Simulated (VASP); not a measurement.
A run of VASP 6.6.1:

File POSCAR:

```
VRu
1.0
    2.9900000000      0.0000000000      0.0000000000
    0.0000000000      2.9900000000      0.0000000000
    0.0000000000      0.0000000000      2.9900000000
Ru V
1 1
Direct
    0.0000000000      0.0000000000      0.0000000000
    0.5000000000      0.5000000000      0.5000000000
```

File INCAR.step1:

```
SYSTEM = VRu
PREC = Accurate
ENCUT = 520
EDIFF = 1E-7
ISMEAR = -1
SIGMA = 0.05
LREAL = .False.
LASPH = .True.
NELM = 120
ALGO = Normal
ISIF = 2
LWAVE = .False.
LCHARG = .True.
ISPIN = 2
MAGMOM = 1 2
LORBIT = 11
LMAXMIX = 4
GGA = RE
NBANDS = 24
```

Contents of KPOINTS.step1:

```
Automatic mesh
0
Gamma
  7 7 7
  0 0 0
```

File INCAR.step2:

```
SYSTEM = VRu
PREC = Accurate
ENCUT = 520
EDIFF = 1E-7
ISMEAR = 0
SIGMA = 0.05
LREAL = .False.
LASPH = .True.
NELM = 120
ALGO = Normal
ISIF = 2
LWAVE = .False.
LCHARG = .False.
ISPIN = 2
MAGMOM = 1 2
LORBIT = 11
LMAXMIX = 4
GGA = RE
NBANDS = 24
ICHARG = 11
```

The input KPOINTS.step2:

```
path GXMGRX,MR
15
line-mode
reciprocal
 0.0000000000  0.0000000000  0.0000000000  G
 0.0000000000  0.5000000000  0.0000000000  X

 0.0000000000  0.5000000000  0.0000000000  X
 0.5000000000  0.5000000000  0.0000000000  M

 0.5000000000  0.5000000000  0.0000000000  M
 0.0000000000  0.0000000000  0.0000000000  G

 0.0000000000  0.0000000000  0.0000000000  G
 0.5000000000  0.5000000000  0.5000000000  R

 0.5000000000  0.5000000000  0.5000000000  R
 0.0000000000  0.5000000000  0.0000000000  X

 0.5000000000  0.5000000000  0.0000000000  M
 0.5000000000  0.5000000000  0.5000000000  R
```

Potentials or basis: VASP PAW PBE potentials, release 64 (Ru_pv, V_sv).

The run is started by

```bash
$ cat potpaw_PBE.64/Ru_pv/POTCAR potpaw_PBE.64/V_sv/POTCAR > POTCAR
$ cp INCAR.step1 INCAR
$ cp KPOINTS.step1 KPOINTS
$ mpirun -np 1 vasp_std > vasp.out
$ cp INCAR.step2 INCAR
$ cp KPOINTS.step2 KPOINTS
$ mpirun -np 1 vasp_std > vasp.out
```

Hardware: 1 thread of Intel(R) Xeon(R) 6975P-C (Granite Rapids) (shared host).

Q: How long does it take, and how much memory?

A: Run time: 30 s on 1 thread of Intel(R) Xeon(R) 6975P-C (Granite Rapids), on a shared host, peak memory 0.21 GiB. Counts: scf iterations 8, k points 90.
